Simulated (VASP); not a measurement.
# Sn8Se15 (a cell with a defect) in VASP: single point with PBE

Aim: the single point of Sn8Se15 (a cell with a defect) with PBE.

All numbers are computed with VASP 6.6.1; they aren't measurements. Logs are shortened: lines on timing, memory, paths and dates and some standing lists are left out, and cuts for length are marked.

### Step 1. The cell of the first run

The cell holds a defect, 23 atoms: a = 7.714 Å, b = 7.714 Å, c = 12.418 Å, α = 90.00°, β = 90.00°, γ = 120.00°.

### Step 2. Single point, PBE

File INCAR:

```
SYSTEM = Sn8Se15
PREC = Accurate
ENCUT = 520
EDIFF = 1E-7
ISMEAR = -1
SIGMA = 0.1
LREAL = Auto
LASPH = .TRUE.
NELM = 60
ALGO = Normal
ISIF = 2
LWAVE = .FALSE.
LCHARG = .FALSE.
GGA = PE
NBANDS = 118
```

File KPOINTS:

```
Automatic mesh
0
G
  2 2 1
  0 0 0
```

File POSCAR:

```
Sn8Se15
1.0
    7.7144734200      0.0000008200      0.0000000000
   -3.8572360000      6.6809303600      0.0000000000
    0.0000000000      0.0000000000     12.4177280000
Sn Se
8 15
Direct
   -0.0172783864     -0.0361304448     -0.0310831418
    0.0072984615      0.0098888913      0.5109656130
   -0.0042503535      0.4846244204     -0.0167865651
   -0.0000587960      0.5095390637      0.5287120961
    0.4953620066     -0.0084394543     -0.0080810274
    0.4970966132     -0.0004047951      0.5083335696
    0.4683484927      0.4733949384      0.0081642954
    0.4898904059      0.5278659421      0.4894884153
    0.1277246682      0.2957792985      0.1177183942
    0.3406659806      0.1827991993      0.3783296751
    0.2002208692      0.3379102481      0.6387303700
    0.3483082834      0.1756003507      0.8637059855
    0.1512592733      0.8177284572      0.1114501783
    0.3078786718      0.6820837072      0.3791418205
    0.1894112338      0.8684275291      0.6490935379
    0.3441159454      0.6556890256      0.8667389880
    0.6686376629      0.3284236376      0.1197211760
    0.8343494902      0.1737565359      0.3882985680
    0.8214958980      0.1505127688      0.8537250131
    0.6633098986      0.8190184841      0.1166319636
    0.8369762496      0.6781301510      0.3828164057
    0.6733559942      0.8264586143      0.6372544156
    0.8364343589      0.6086585393      0.8338558390
```

Potentials or basis: VASP PAW PBE potentials, release 64 (Sn_d, Se).

Run with:

```
$ cat potpaw_PBE.64/Sn_d/POTCAR potpaw_PBE.64/Se/POTCAR > POTCAR
$ mpirun -np 1 vasp_std > vasp.out
```

OUTCAR:

```text
SYSTEM = Sn8Se15
   PREC = Accurate
   ENCUT = 520
   EDIFF = 1E-7
   ISMEAR = -1
   LREAL = Auto
   LASPH = .TRUE.
   NELM = 60
   ISIF = 2
   GGA = PE

 ion  position               nearest neighbor table
   1  0.983  0.964  0.969-  19 2.73  13 2.75  12 2.78  20 2.82   9 2.89  23 2.92   3 3.75
   2  0.007  0.010  0.511-  11 2.71  18 2.72  21 2.73  22 2.73  15 2.76  10 2.77
   3  0.996  0.485  0.983-  23 2.65   9 2.73  13 2.74  16 2.74  19 2.75  17 2.77   7 3.70   1 3.75

   4  1.000  0.510  0.529-  14 2.78  15 2.83  11 2.84  18 2.84  21 2.86   8 3.74
   5  0.495  0.992  0.992-  12 2.73  16 2.73  13 2.74  20 2.75  17 2.75  19 2.77
   6  0.497  1.000  0.508-  14 2.67  18 2.70  15 2.70  10 2.79  22 2.83   8 3.62
   7  0.468  0.473  0.008-   9 2.65  20 2.68  12 2.69  17 2.70  16 2.71   3 3.70
   8  0.490  0.528  0.489-  14 2.63  21 2.68  10 2.69  11 2.70  22 2.72   6 3.62   4 3.74
   9  0.128  0.296  0.118-   7 2.65   3 2.73   1 2.89
  10  0.341  0.183  0.378-   8 2.69   2 2.77   6 2.79
  11  0.200  0.338  0.639-   8 2.70   2 2.71   4 2.84
  12  0.348  0.176  0.864-   7 2.69   5 2.73   1 2.78
  13  0.151  0.818  0.111-   5 2.74   3 2.74   1 2.75
  14  0.308  0.682  0.379-   8 2.63   6 2.67   4 2.78
  15  0.189  0.868  0.649-   6 2.70   2 2.76   4 2.83
  16  0.344  0.656  0.867-   7 2.71   5 2.73   3 2.74
  17  0.669  0.328  0.120-   7 2.70   5 2.75   3 2.77
  18  0.834  0.174  0.388-   6 2.70   2 2.72   4 2.84
  19  0.821  0.151  0.854-   1 2.73   3 2.75   5 2.77
  20  0.663  0.819  0.117-   7 2.68   5 2.75   1 2.82
  21  0.837  0.678  0.383-   8 2.68   2 2.73   4 2.86
  22  0.673  0.826  0.637-   8 2.72   2 2.73   6 2.83
  23  0.836  0.609  0.834-   3 2.65   1 2.92

  LATTYP: Found a hexagonal cell.
 ALAT       =     7.7144734200
 C/A-ratio  =     1.6096663147

  Lattice vectors:

 A1 = (   7.7144734200,   0.0000008200,   0.0000000000)
 A2 = (  -3.8572360000,   6.6809303600,   0.0000000000)
 A3 = (   0.0000000000,   0.0000000000,  12.4177280000)

Analysis of symmetry for initial positions (statically):
=====================================================================
 Subroutine PRICEL returns:
 Original cell was already a primitive cell.

 Routine SETGRP: Setting up the symmetry group for a
 hexagonal supercell.

 Subroutine GETGRP returns: Found  1 space group operations
 (whereof  1 operations were pure point group operations)
 out of a pool of 24 trial point group operations.

The static configuration has the point symmetry C_1 .

Analysis of symmetry for dynamics (positions and initial velocities):
=====================================================================
 Subroutine PRICEL returns:
 Original cell was already a primitive cell.

 Routine SETGRP: Setting up the symmetry group for a
 hexagonal supercell.

 Subroutine GETGRP returns: Found  1 space group operations
 (whereof  1 operations were pure point group operations)
 out of a pool of 24 trial point group operations.

The dynamic configuration has the point symmetry C_1 .

 Subroutine INISYM returns: Found  1 space group operations
 (whereof  1 operations are pure point group operations),
 and found     1 'primitive' translations

----------------------------------------------------------------------------------------

                                     Primitive cell

  volume of cell :     640.0080

  direct lattice vectors                    reciprocal lattice vectors
     7.714473420  0.000000820  0.000000000     0.129626468  0.074839858  0.000000000
    -3.857236000  6.680930360  0.000000000    -0.000000016  0.149679743  0.000000000
     0.000000000  0.000000000 12.417728000     0.000000000  0.000000000  0.080530029

  length of vectors
     7.714473420  7.714473413 12.417728000     0.149679743  0.149679743  0.080530029

  position of ions in fractional coordinates (direct lattice)
     0.982721614  0.963869555  0.968916858
     0.007298461  0.009888891  0.510965613
     0.995749647  0.484624420  0.983213435
     0.999941204  0.509539064  0.528712096
     0.495362007  0.991560546  0.991918973
     0.497096613  0.999595205  0.508333570
[... 15 lines left out ...]
     0.673355994  0.826458614  0.637254416
     0.836434359  0.608658539  0.833855839

  ion indices of the primitive-cell ions
   primitive index   ion index
                 1           1
                 2           2
                 3           3
                 4           4
                 5           5
                 6           6
[... 15 lines left out ...]
                22          22
                23          23

----------------------------------------------------------------------------------------

 KPOINTS: Automatic mesh

Automatic generation of k-mesh.
 Grid dimensions read from file:
 generate k-points for:    2    2    1

 Generating k-lattice:

  Cartesian coordinates                     Fractional coordinates (reciprocal lattice)
     0.064813234  0.037419929  0.000000000     0.500000000  0.000000000  0.000000000
    -0.000000008  0.074839871  0.000000000     0.000000000  0.500000000  0.000000000
     0.000000000  0.000000000  0.080530029     0.000000000  0.000000000  1.000000000

  Length of vectors
     0.074839871  0.074839871  0.080530029

  Shift w.r.t. Gamma in fractional coordinates (k-lattice)
     0.000000000  0.000000000  0.000000000

 Subroutine IBZKPT returns following result:
 ===========================================

 Found      4 irreducible k-points:

 Following reciprocal coordinates:
            Coordinates               Weight
  0.000000  0.000000  0.000000      1.000000
  0.500000 -0.000000  0.000000      1.000000
 -0.000000  0.500000  0.000000      1.000000
  0.500000  0.500000  0.000000      1.000000
   k-points           NKPTS =      4   k-points in BZ     NKDIM =      4   number of bands    NBANDS=    118
   number of dos      NEDOS =    301   number of ions     NIONS =     23
   total plane-waves  NPLWV = 345600
   dimension x,y,z NGX =    60 NGY =   60 NGZ =   96
   dimension x,y,z NGXF=   120 NGYF=  120 NGZF=  192
   ions per type =               8  15
   NGX,Y,Z   is equivalent  to a cutoff of  12.93, 12.93, 12.85 a.u.
   NGXF,Y,Z  is equivalent  to a cutoff of  25.86, 25.86, 25.70 a.u.
 SYSTEM =  Sn8Se15
   PREC   = accura    normal or accurate (medium, high low for compatibility)
   ISTART =      0    job   : 0-new  1-cont  2-samecut
   ICHARG =      2    charge: 1-file 2-atom 10-const
   ISPIN  =      1    spin polarized calculation?
   LNONCOLLINEAR =      F non collinear calculations
   LSORBIT =      F    spin-orbit coupling
   LASPH  =      T    aspherical Exc in radial PAW
   ENCUT  =  520.0 eV  38.22 Ry    6.18 a.u.  14.34 14.34 23.09*2*pi/ulx,y,z
   NELM   =     60;   NELMIN=  2; NELMDL= -5     # of ELM steps
   EDIFF  = 0.1E-06   stopping-criterion for ELM
   LREAL  =      T    real-space projection
   EDIFFG = 0.1E-05   stopping-criterion for IOM
   NSW    =      0    number of steps for IOM
   IBRION =     -1    ionic relax: 0-MD 1-quasi-New 2-CG
   NFREE  =      0    steps in history (QN), initial steepest desc. (CG)
   ISIF   =      2    stress and relaxation
   ISYM   =      2    0-nonsym 1-usesym 2-fastsym
   POTIM  = 0.5000    time-step for ionic-motion
   TEBEG  =    0.0;   TEEND  =   0.0 temperature during run
   PSTRESS=    0.0 pullay stress
   NELECT =     202.0000    total number of electrons
   NUPDOWN=      -1.0000    fix difference up-down
   EMIN   =  10.00;   EMAX   =-10.00  energy-range for DOS
   EFERMI =   0.00;   METHOD = LEGACY
   ISMEAR =    -1;   SIGMA  =   0.10  broadening in eV -4-tet -1-fermi 0-gaus
   EFERMI_NEDOS =   21; number of points for ismear=-14 and -15
   IALGO  =     38    algorithm
   IMIX   =      4    mixing-type and parameters
     AMIX     =   0.40;   BMIX     =  1.00
     AMIX_MAG =   1.60;   BMIX_MAG =  1.00
  volume/ion in A,a.u.               =      27.83       187.78
  Fermi-wavevector in a.u.,A,eV,Ry     =   1.114629  2.106342 16.903834  1.242397
  Thomas-Fermi vector in A             =   2.251225
   LORBIT       =      0    0 simple, 1 ext, 2 COOP (PROOUT), +10 PAW based schemes
   GGA     = PE    functional components
   LHFCALC =     F    Hartree Fock is set to
   AEXX    =    0.0000 exact exchange contribution
   IVDW    =     0    specifies the selected vdW correction
   LEPSILON=     F    determine dielectric tensor
   LRPA    =     F    only Hartree local field effects (RPA)
 non-spin polarized calculation
  energy-cutoff  :      520.00
  volume of cell :      640.01
 maximum number of plane-waves:     17261
 NGX is ok and might be reduce to    60
   NGX = 29   NGY = 29   NGZ = 47

 number of electron     202.0000003 magnetization

 Free energy of the ion-electron system (eV)
  ---------------------------------------------------
  ext. energy  EPLUGINS =         0.00000000
  ---------------------------------------------------
  free energy    TOTEN  =       -89.10666264 eV

  energy without entropy =      -88.90596277  energy(sigma->0) =      -89.00631270

 E-fermi :   4.1219     XC(G=0):  -9.1222

 val. band max:        4.1001084927   @ k =   0.0000   0.0000   0.0000
 cond. band min:       4.1394707901   @ k =  -0.0000   0.5000   0.0000
 fundamental gap:      0.0393622974
 Fermi energy:         4.1219015777

 k-point     1 :       0.0000    0.0000    0.0000
  band No.  band energies     occupation
      1     -17.9006      2.00000
      2     -17.8362      2.00000
      3     -17.8253      2.00000
      4     -17.8209      2.00000
      5     -17.7687      2.00000
      6     -17.7403      2.00000
[... 105 lines left out ...]
    112       7.1190      0.00000
    113       7.2300      0.00000

 k-point     2 :       0.5000   -0.0000    0.0000
  band No.  band energies     occupation
      1     -17.8995      2.00000
      2     -17.8345      2.00000
      3     -17.8239      2.00000
      4     -17.8199      2.00000
      5     -17.7654      2.00000
      6     -17.7364      2.00000
[... 105 lines left out ...]
    112       7.4174      0.00000
    113       7.5701      0.00000

 k-point     3 :      -0.0000    0.5000    0.0000
  band No.  band energies     occupation
      1     -17.8987      2.00000
      2     -17.8315      2.00000
      3     -17.8242      2.00000
      4     -17.8196      2.00000
      5     -17.7652      2.00000
      6     -17.7409      2.00000
[... 105 lines left out ...]
    112       7.4797      0.00000
    113       7.5590      0.00000

 k-point     4 :       0.5000    0.5000    0.0000
  band No.  band energies     occupation
      1     -17.8995      2.00000
      2     -17.8326      2.00000
      3     -17.8245      2.00000
      4     -17.8206      2.00000
      5     -17.7685      2.00000
      6     -17.7375      2.00000
[... 105 lines left out ...]
    112       7.5138      0.00000
    113       7.5750      0.00000
 [bands above 113 left out]

------------------------ aborting loop because EDIFF is reached ----------------------------------------

  FORCE on cell =-STRESS in cart. coord.  units (eV):
  Direction    XX          YY          ZZ          XY          YZ          ZX
  --------------------------------------------------------------------------------------
  -------------------------------------------------------------------------------------
  Total        9.0921392      9.4012384      1.9114931     -1.4399963     -0.0019208      1.5524997
  in kB       22.7609957     23.5347856      4.7851761     -3.6048447     -0.0048084      3.8864824
  external PRESSURE =      17.0269858 kB  Pullay stress =       0.0000000 kB

 VOLUME and BASIS-vectors are now :
 -----------------------------------------------------------------------------
  energy-cutoff  :      520.00
  volume of cell :      640.01
      direct lattice vectors                 reciprocal lattice vectors
     7.714473420  0.000000820  0.000000000     0.129626468  0.074839858  0.000000000
    -3.857236000  6.680930360  0.000000000    -0.000000016  0.149679743  0.000000000
     0.000000000  0.000000000 12.417728000     0.000000000  0.000000000  0.080530029

 POSITION                                       TOTAL-FORCE (eV/Angst)
 -----------------------------------------------------------------------------------
      3.86331      6.43955     12.03175         0.011076     -0.086649     -0.101340
      0.01816      0.06607      6.34503        -0.009492      0.016801     -0.041601
      5.81237      3.23774     12.20928        -0.014178     -0.030539     -0.026115
      5.74861      3.40420      6.56540        -0.042316     -0.025621      0.011795
     -0.00323      6.62455     12.31738         0.044851     -0.031051     -0.002172
     -0.02084      6.67823      6.31235        -0.008805     -0.068159     -0.097709
[... 15 lines left out ...]
      2.00674      5.52151      7.91325        -0.044802      0.022339     -0.026846
      4.10491      4.06641     10.35459        -0.353164      0.639569      0.678903
 -----------------------------------------------------------------------------------
    total drift:                                0.007396      0.000505      0.014967

  FREE ENERGIE OF THE ION-ELECTRON SYSTEM (eV)
  ---------------------------------------------------
  free  energy   TOTEN  =       -89.1066626377 eV

  energy  without entropy=      -88.9059627706  energy(sigma->0) =      -89.00631270
```

It took 10 min on 1 thread of Intel Xeon Platinum 8259CL at 2.50GHz (Skylake/Cascade Lake), shared host; peak memory 0.76 GiB.

Results:

- Free energy: -89.1067 eV
- Pressure: 1.7 GPa
- Largest force: 0.997 eV/Å
- Band gap on the k mesh: zero (bands 101 and 102 overlap by 0.05 eV)

Forces in eV/Å, atoms in the order of the input:
```
Sn   0.011 -0.087 -0.101
Sn  -0.009  0.017 -0.042
Sn  -0.014 -0.031 -0.026
Sn  -0.042 -0.026  0.012
Sn   0.045 -0.031 -0.002
Sn  -0.009 -0.068 -0.098
Sn   0.153  0.021 -0.145
Sn   0.011 -0.006 -0.015
Se   0.069 -0.010 -0.024
Se   0.017 -0.020 -0.024
Se   0.016 -0.010 -0.007
Se  -0.022 -0.122 -0.042
Se   0.002 -0.027  0.004
Se  -0.054 -0.084 -0.042
Se   0.080  0.089 -0.053
Se   0.003 -0.057 -0.019
Se   0.012 -0.066  0.009
Se  -0.038 -0.034 -0.036
Se   0.089 -0.142  0.118
Se   0.105  0.005 -0.072
Se  -0.027  0.026 -0.048
Se  -0.045  0.022 -0.027
Se  -0.353  0.640  0.679
```

Caveat: the k points lie up to 0.51 Å⁻¹ apart; spin-orbit coupling is left out, which moves the levels of the heavy elements.

The gap in the log of VASP goes by the Fermi energy; the results here count the filled bands.